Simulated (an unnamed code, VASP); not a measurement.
## Cross-check of CuF2 (CuF2 monolayer) between VASP and the unnamed code

One calculation is typed for both programs; each brings its own data sets. How far apart do they land? The cell is taken from a series of runs on this material, whose earlier steps may have relaxed, scaled, displaced or heated it; both programs get it as it stands.

Main program and level: unnamed code; plane waves, with VASP 6.6.1 beside it; LDA, DFT+U.

## Step 1: The structure

The cell holds 9 atoms: 3 Cu and 6 F. Cell: a = 5.279 Å, b = 11.198 Å, c = 15.000 Å, α = 90.0°, β = 90.0°, γ = 45.0°. It derives from CuF2. One layer cut from the bulk crystal, unrelaxed. Vacuum lies along c.

## Step 2: unnamed code: single point, LDA, DFT+U, pair 1

The unnamed code runs on its default PAW (the set named soft_2) files.

With cell and atoms fixed, the geometry can't cause a difference; cores, projectors, grids and the points listed under the comparison can.

Contents of input.yaml:

```yaml
crystal:
  lattice:
    - [3.732798, 3.732798, 0.0]
    - [0.0, 11.198394, 0.0]
    - [0.0, 0.0, 15.0]
  atoms:
    - { symbol: Cu, position: [0.0, 0.0, 0.5], spin: 1.0 }
    - { symbol: Cu, position: [0.0, 0.333333333, 0.5], spin: 1.0 }
    - { symbol: Cu, position: [0.0, 0.666666667, 0.5], spin: -1.0 }
    - { symbol: F, position: [0.5, 0.833333333, 0.5] }
    - { symbol: F, position: [0.5, 0.166666667, 0.5] }
    - { symbol: F, position: [0.5, 0.5, 0.5] }
    - { symbol: F, position: [0.0, 0.166666667, 0.5] }
    - { symbol: F, position: [0.0, 0.5, 0.5] }
    - { symbol: F, position: [0.0, 0.833333333, 0.5] }
magnetization:
  spin_polarized: true
kpoints:
  mp_grid: { grid: [9, 6, 1] }
hamiltonian:
  xc: lda
  hubbard:
    sites:
      - { species: Cu, l: d, u_eff: 9.0 }
      - { site: 0, l: d, u_eff: 9.0, starting_ns: [{ spin: up, occupation_matrix: cu1_major }, { spin: down, occupation_matrix: cu1_minor }] }
      - { site: 1, l: d, u_eff: 9.0, starting_ns: [{ spin: up, occupation_matrix: cu1_major }, { spin: down, occupation_matrix: cu1_minor }] }
      - { site: 2, l: d, u_eff: 9.0, starting_ns: [{ spin: up, occupation_matrix: cu1_minor }, { spin: down, occupation_matrix: cu1_major }] }
    projectors: ortho-atomic
    occupation_matrices:
      cu1_major:
        matrix:
          - [0.988, 0.0, 0.0, 0.0, 0.0]
          - [0.0, 0.996, 0.0, 0.0, 0.0]
          - [0.0, 0.0, 0.996, 0.0, 0.0]
          - [0.0, 0.0, 0.0, 0.992, 0.0]
          - [0.0, 0.0, 0.0, 0.0, 0.995]
      cu1_minor:
        matrix:
          - [0.987, 0.0, 0.0, 0.0, 0.0]
          - [0.0, 0.997, 0.0, 0.0, 0.0]
          - [0.0, 0.0, 0.997, 0.0, 0.0]
          - [0.0, 0.0, 0.0, 0.207, 0.0]
          - [0.0, 0.0, 0.0, 0.0, 0.996]
scf:
  occupations: { method: fermi_dirac, width: 0.05 }
output:
  eigenvalues: true
```

On the command line:

```console
$ dft run input.yaml --threads 4 --pin off --max-ram 8192MiB --backend cpu --events-out ev --progress --plain --runs-dir out
```

Numbers of over 12 decimals in the logs are rounded to 6 here.

Log:

```text
Engine: dft, aarch64-unknown-linux-gnu
Pseudopotentials: kind: paw
Pseudopotential: Cu, paw, valence charge 19, recommended cutoff 420 eV (normal), Cu.paw
Pseudopotential: F, paw, valence charge 7, recommended cutoff 420 eV (normal), F.paw
Functional definition: SPW92
  exchange = slater_x
  correlation = pw_c
Crystal: 9 atoms, lattice volume = 627.020 Å³
Basis set: ecut = 420 eV, 12229 PW (Γ)
Bands: 62, of which v1, the nominal top of the filled ones, is band 50 counted from 1 (49 counted from 0)
Symmetry: 8 space group operations
Space group: Cmmm (ITA 65), of the structure as read, at distance tolerance 8.6e-5 Å
Magnetic group: BNS 65.481 (UNI 579), of the structure as read, at distance tolerance 8.6e-5 Å
k-points: 20 of 54
Non-local potential: Cu, projectors of the file, l = 0: 3, l = 1: 2, l = 2: 3, l = 3: 1
Non-local potential: F, projectors of the file, l = 0: 2, l = 1: 2, l = 2: 1
PAW form: soft (Blöchl's): semilocal exchange-correlation on the pseudo side does not see the compensation charge
PAW frozen core: Cu, regenerated for the run's functional, and the local potential with it (the file was generated under x = pbe(κ = 0.804, μ = 0.219515), c = pbe(β = 0.066725))
PAW frozen core: F, regenerated for the run's functional, and the local potential with it (the file was generated under x = pbe(κ = 0.804, μ = 0.219515), c = pbe(β = 0.066725))
PAW one-centre angular grid: Cu, 590 points (default); XC on 64 Gauss nodes
PAW one-centre angular grid: F, 110 points (default); XC on 64 Gauss nodes
Initial density: superposition of atomic densities (neutral atoms: chi_scale 0, normalization atom)
Starting moments: Σ|m| = 3 μB on 3 of 9 sites
Initial wavefunctions: pseudopotential atomic-orbital guess
Functional: x = slater, c = lda
SCF iter   1: F=—  HF=-24430.939187 eV  |F-HF|=—  |Δ(HF+E_count)|=         —  Δρ=4.46e-2 (↑4.20e-2 ↓4.46e-2)  dr2=3.57e1  dr2_m=7.85e-1  M=1.000 μB ∫|m|=3.094 μB  β_m=1.00  ethr=3.10e-3  ⟨swp⟩=6.4  Hψ=9815  notcnv=0  defer=3
preconditioner: auto → Resta (q_TF=auto, 2.006 Å⁻¹)  ε∞=1.8  [insulator: Δε(μ)=4.060 eV  Ē_g=14.826 eV  σ=0.050 eV  W_gap=1.00  n_scr=84 (ndim 8)  ℏωp=12.8 eV  f_vac=0.769  D(μ)=0.00/eV (n_scr^D=0)  ε∞_Penn≈1.8  vacuum switching on, ρ_ref=1.6e-2 e/Å³]
spin=Collinear: Resta preconditioning applied to the charge; magnetization (m = ρ↑ − ρ↓) channel mixes plain (no charge-response kernel on spin).
SCF iter   2: F=—  HF=-24421.271971 eV  |F-HF|=—  |Δ(HF+E_count)|=    9.67e0  Δρ=1.25e-2 (↑1.25e-2 ↓1.19e-2)  dr2=2.97e0  dr2_m=3.29e-2  M=1.000 μB ∫|m|=2.955 μB  β_m=0.30  ethr=3.10e-3  ⟨swp⟩=3.2  Hψ=5580  notcnv=0  defer=229
SCF iter   3: F=—  HF=-24420.235077 eV  |F-HF|=—  |Δ(HF+E_count)|=    1.04e0  Δρ=8.43e-3 (↑8.43e-3 ↓8.39e-3)  dr2=8.15e-1  dr2_m=3.97e-2  M=1.000 μB ∫|m|=2.900 μB  β_m=0.30  ethr=3.00e-3  ⟨swp⟩=2.1  Hψ=3869  notcnv=0  defer=225
SCF iter   4: F=—  HF=-24419.807058 eV  |F-HF|=—  |Δ(HF+E_count)|=   4.28e-1  Δρ=3.41e-3 (↑2.95e-3 ↓3.41e-3)  dr2=2.63e-2  dr2_m=3.99e-2  M=1.000 μB ∫|m|=2.852 μB  β_m=0.30  ethr=8.23e-4  ⟨swp⟩=3.0  Hψ=4011  notcnv=0  defer=225
SCF iter   5: F=—  HF=-24419.859634 eV  |F-HF|=—  |Δ(HF+E_count)|=   5.26e-2  Δρ=2.45e-3 (↑2.13e-3 ↓2.45e-3)  dr2=9.24e-3  dr2_m=2.57e-2  M=1.000 μB ∫|m|=2.839 μB  β_m=0.30  ethr=2.66e-5  ⟨swp⟩=2.2  Hψ=4610  notcnv=0  defer=216
SCF iter   6: F=—  HF=-24419.888606 eV  |F-HF|=—  |Δ(HF+E_count)|=   2.90e-2  Δρ=1.58e-3 (↑1.52e-3 ↓1.58e-3)  dr2=1.33e-3  dr2_m=1.32e-2  M=1.000 μB ∫|m|=2.839 μB  β_m=0.30  ethr=9.33e-6  ⟨swp⟩=2.0  Hψ=3450  notcnv=0  defer=216
SCF iter   7: F=—  HF=-24419.902531 eV  |F-HF|=—  |Δ(HF+E_count)|=   1.39e-2  Δρ=1.19e-3 (↑1.17e-3 ↓1.19e-3)  dr2=1.62e-4  dr2_m=7.91e-3  M=1.000 μB ∫|m|=2.834 μB  β_m=0.30  ethr=1.35e-6  ⟨swp⟩=2.0  Hψ=4145  notcnv=0  defer=216
SCF iter   8: F=—  HF=-24419.909698 eV  |F-HF|=—  |Δ(HF+E_count)|=   7.17e-3  Δρ=8.94e-4 (↑8.94e-4 ↓8.82e-4)  dr2=4.17e-5  dr2_m=4.52e-3  M=1.000 μB ∫|m|=2.832 μB  β_m=0.30  ethr=1.63e-7  ⟨swp⟩=2.0  Hψ=4197  notcnv=0  defer=216
Mixer restart at iter 8: flushing history
spin-set hold released at iteration 8 (site moments contracting): the magnetisation degrees of freedom join the quasi-Newton model from the next iteration; the mixer history was flushed
SCF iter   9: F=—  HF=-24419.913628 eV  |F-HF|=—  |Δ(HF+E_count)|=   3.93e-3  Δρ=6.87e-4 (↑6.87e-4 ↓6.80e-4)  dr2=5.72e-5  dr2_m=2.67e-3  M=1.000 μB ∫|m|=2.830 μB  β_m=0.65  ethr=4.22e-8  ⟨swp⟩=2.0  Hψ=4282  notcnv=0  defer=216
SCF iter  10: F=—  HF=-24419.917840 eV  |F-HF|=—  |Δ(HF+E_count)|=   4.21e-3  Δρ=8.11e-5 (↑8.11e-5 ↓7.63e-5)  dr2=2.80e-5  dr2_m=1.89e-5  M=1.000 μB ∫|m|=2.824 μB  β_m=0.77  ethr=4.22e-8  ⟨swp⟩=3.0  Hψ=5219  notcnv=0  defer=216
SCF iter  11: F=—  HF=-24419.917917 eV  |F-HF|=—  |Δ(HF+E_count)|=   7.67e-5  Δρ=1.30e-4 (↑1.30e-4 ↓1.16e-4)  dr2=1.92e-4  dr2_m=1.76e-5  M=1.000 μB ∫|m|=2.822 μB  β_m=0.65  ethr=2.83e-8  ⟨swp⟩=2.0  Hψ=4335  notcnv=0  defer=216  recentre
SCF iter  12: F=—  HF=-24419.917872 eV  |F-HF|=—  |Δ(HF+E_count)|=   4.53e-5  Δρ=8.64e-6 (↑5.84e-6 ↓8.64e-6)  dr2=4.68e-7  dr2_m=7.25e-8  M=1.000 μB ∫|m|=2.822 μB  β_m=0.67  ethr=2.83e-8  ⟨swp⟩=2.0  Hψ=4244  notcnv=0  defer=216
SCF iter  13: F=—  HF=-24419.917872 eV  |F-HF|=—  |Δ(HF+E_count)|=   3.40e-7  Δρ=6.89e-6 (↑6.89e-6 ↓6.09e-6)  dr2=5.50e-7  dr2_m=3.44e-8  M=1.000 μB ∫|m|=2.822 μB  β_m=0.54  ethr=1.01e-10  ⟨swp⟩=12.5  Hψ=10574  notcnv=0
iter 14 did not close the SCF: its close was put off for the exchange–correlation potential of the local minority spin (scf_convergence_deferred on its scf_iter line)
SCF iter  14: F=-24419.917872 eV  HF=-24419.917872 eV  |F-HF|=7.39e-10  |Δ(HF+E_count)|=   1.88e-7  Δρ=1.52e-6 (↑1.52e-6 ↓1.51e-6)  dr2=1.10e-8  dr2_m=7.73e-9  M=1.000 μB ∫|m|=2.822 μB  β_m=0.65  ethr=1.01e-10  ⟨swp⟩=1.1  Hψ=6945  notcnv=0
iter 15 met the thresholds in force, and the SCF goes on: an eigenvalue changes by 9.27 meV, over its tolerance of 1.00 meV (output.eigenvalues, Limitations)
SCF iter  15: F=-24419.917872 eV  HF=-24419.917872 eV  |F-HF|=2.09e-8  |Δ(HF+E_count)|=   1.98e-8  Δρ=1.49e-6 (↑1.49e-6 ↓1.10e-6)  dr2=1.86e-8  dr2_m=2.83e-9  M=1.000 μB ∫|m|=2.822 μB  β_m=0.56  ethr=1.11e-11  ⟨swp⟩=1.0  Hψ=6868  notcnv=0
SCF iter  16: F=-24419.917872 eV  HF=-24419.917872 eV  |F-HF|=1.60e-10  |Δ(HF+E_count)|=   3.39e-9  Δρ=2.44e-7 (↑2.44e-7 ↓1.70e-7)  dr2=3.02e-10  dr2_m=1.40e-10  M=1.000 μB ∫|m|=2.822 μB  ethr=1.11e-11  ⟨swp⟩=1.0  Hψ=6884  notcnv=0
SCF 1 converged in 16 iterations: F = -24419.917872 eV  dr2 = 3.02e-10
  greatest PAW one-centre occupation: 1.000 electrons in one spin orbital (limit 2), on the Cu atom at site 2 (counted from 0), in its partial waves of l = 0
SCF converged after 16 iterations
an eigenvalue changed by more than its tolerance at an iteration that met the thresholds in force, so the SCF went on 1 time: the last check found none over its tolerance
Magnetization: 1.0000 μB (50.0000 up, 49.0000 down)
Absolute magnetization: 2.7708 μB (∫|ρ↑−ρ↓|, with the PAW one-centre terms)
Spin contamination: 0.9159 ħ² per cell (⟨S²⟩ above its minimum at these occupations)
Per-site moments (μB) at R_I (Å): [(0.782044, 0.769890), (0.782044, 0.769890), (-0.751278, 0.769890), (0.00172636, 0.769890), (0.070224, 0.769890), (0.00172636, 0.769890), (0.070224, 0.769890), (0.00172636, 0.769890), (0.00172636, 0.769890)]
Free energy (F): -24419.917872 eV
Harris-Foulkes:  -24419.917872 eV  (|F-HF|=1.60e-10)
Internal energy: -24419.917872 eV  (E = F + TS)
E sigma→0 (E₀):  -24419.917872 eV
Fermi energy:    -4.729153 eV
--- Per-component energies (eV) ---
  E_band       = -2961.445510
  E_kinetic    = 2107.976909
  E_local      = -62629.185575  (includes V_loc(G=0)·N_el)
  E_nonlocal   = 1625.558808
  E_hartree    = 29354.523812
  E_xc         = -723.377683
  E_vxc        = -936.911932  (∫ρ·V_xc dr)
  E_hubbard    = 3.224184  (on-site DFT+U / exact-exchange correction)
  E_vhub       = -117.462515  (the Hubbard potential's part of the band-sum identity)
  E_paw        = -5885.855458  (= ΣΔE_a)
  E_vpaw       = -1720.481724  (= ΣTr[D̂ρ^β])
  E_aug_tail   = 0.012217  (compensation charges beyond the density's cutoff)
  E_ewald      = 11725.176422
  E_core_change = 2.028491  (= ΣΔE_core)
  E_smearing   = -0.000000  (= −TS)
  E_closure    = -0.000000  (closes the sum)
  Σ components = -24419.917872   (vs F -24419.917872, Δ=0.00e0)
--- Specified on-site occupations, and those of the state reported ---
  electrons in the specified blocks: 27.4530 specified, 27.5358 found
  site 2 (l=d) ↑: largest change of an orbital's occupation 0.0471; electrons 4.1840 specified, 4.2315 found; spectral distance 0.0471
  site 0 (l=d) ↓: largest change of an orbital's occupation 0.0217; electrons 4.1840 specified, 4.2058 found; spectral distance 0.0217
  site 1 (l=d) ↓: largest change of an orbital's occupation 0.0217; electrons 4.1840 specified, 4.2058 found; spectral distance 0.0217
  site 2 (l=d) ↓: largest change of an orbital's occupation 0.0050; electrons 4.9670 specified, 4.9629 found; spectral distance 0.0047
  site 0 (l=d) ↑: largest change of an orbital's occupation 0.0027; electrons 4.9670 specified, 4.9649 found; spectral distance 0.0028
  site 1 (l=d) ↑: largest change of an orbital's occupation 0.0027; electrons 4.9670 specified, 4.9649 found; spectral distance 0.0028
--- Band table (eV; the first three rows and the last of 40) ---
  k-point 0 ↑: bands = [... 46 lower, -6.8466, -6.5681, -6.4026, -6.0168, -2.6669, -0.8493, 1.2791, 2.0221, ... 8 higher]
  k-point 1 ↑: bands = [... 46 lower, -6.8240, -6.7109, -6.2794, -6.0665, -2.6416, -0.7349, 1.3256, 1.3581, ... 8 higher]
  k-point 2 ↑: bands = [... 46 lower, -6.8090, -6.6916, -6.2197, -6.1299, -2.5918, -0.4128, 0.6715, 1.4625, ... 8 higher]
  k-point 19 ↓: bands = [... 46 lower, -6.5838, -6.5732, -6.5620, -3.0027, -2.9823, 0.7006, 1.9284, 1.9412, ... 8 higher]
Occupation matrices written to <dir>
```

The job ended after 39 s (4 threads of Arm Neoverse V2, shared host; peak memory 2 GiB).

(Part 1 of 3 ends here.)

[Lines on the potential files, build, host, timing and source positions are cut from VASP's logs without a mark.]

[Logs are printed without paths, hosts, clocks, repeated set-up lines and the standing remarks that a program may print on its own settings, such as how far it seeks lower states.]

[Hosts, paths, dates, database ids (printed as entryN), source tags and the programs' standing remarks are cut or masked in the printed files.]

[VASP runs that did not converge can be left out without a line of their own.]
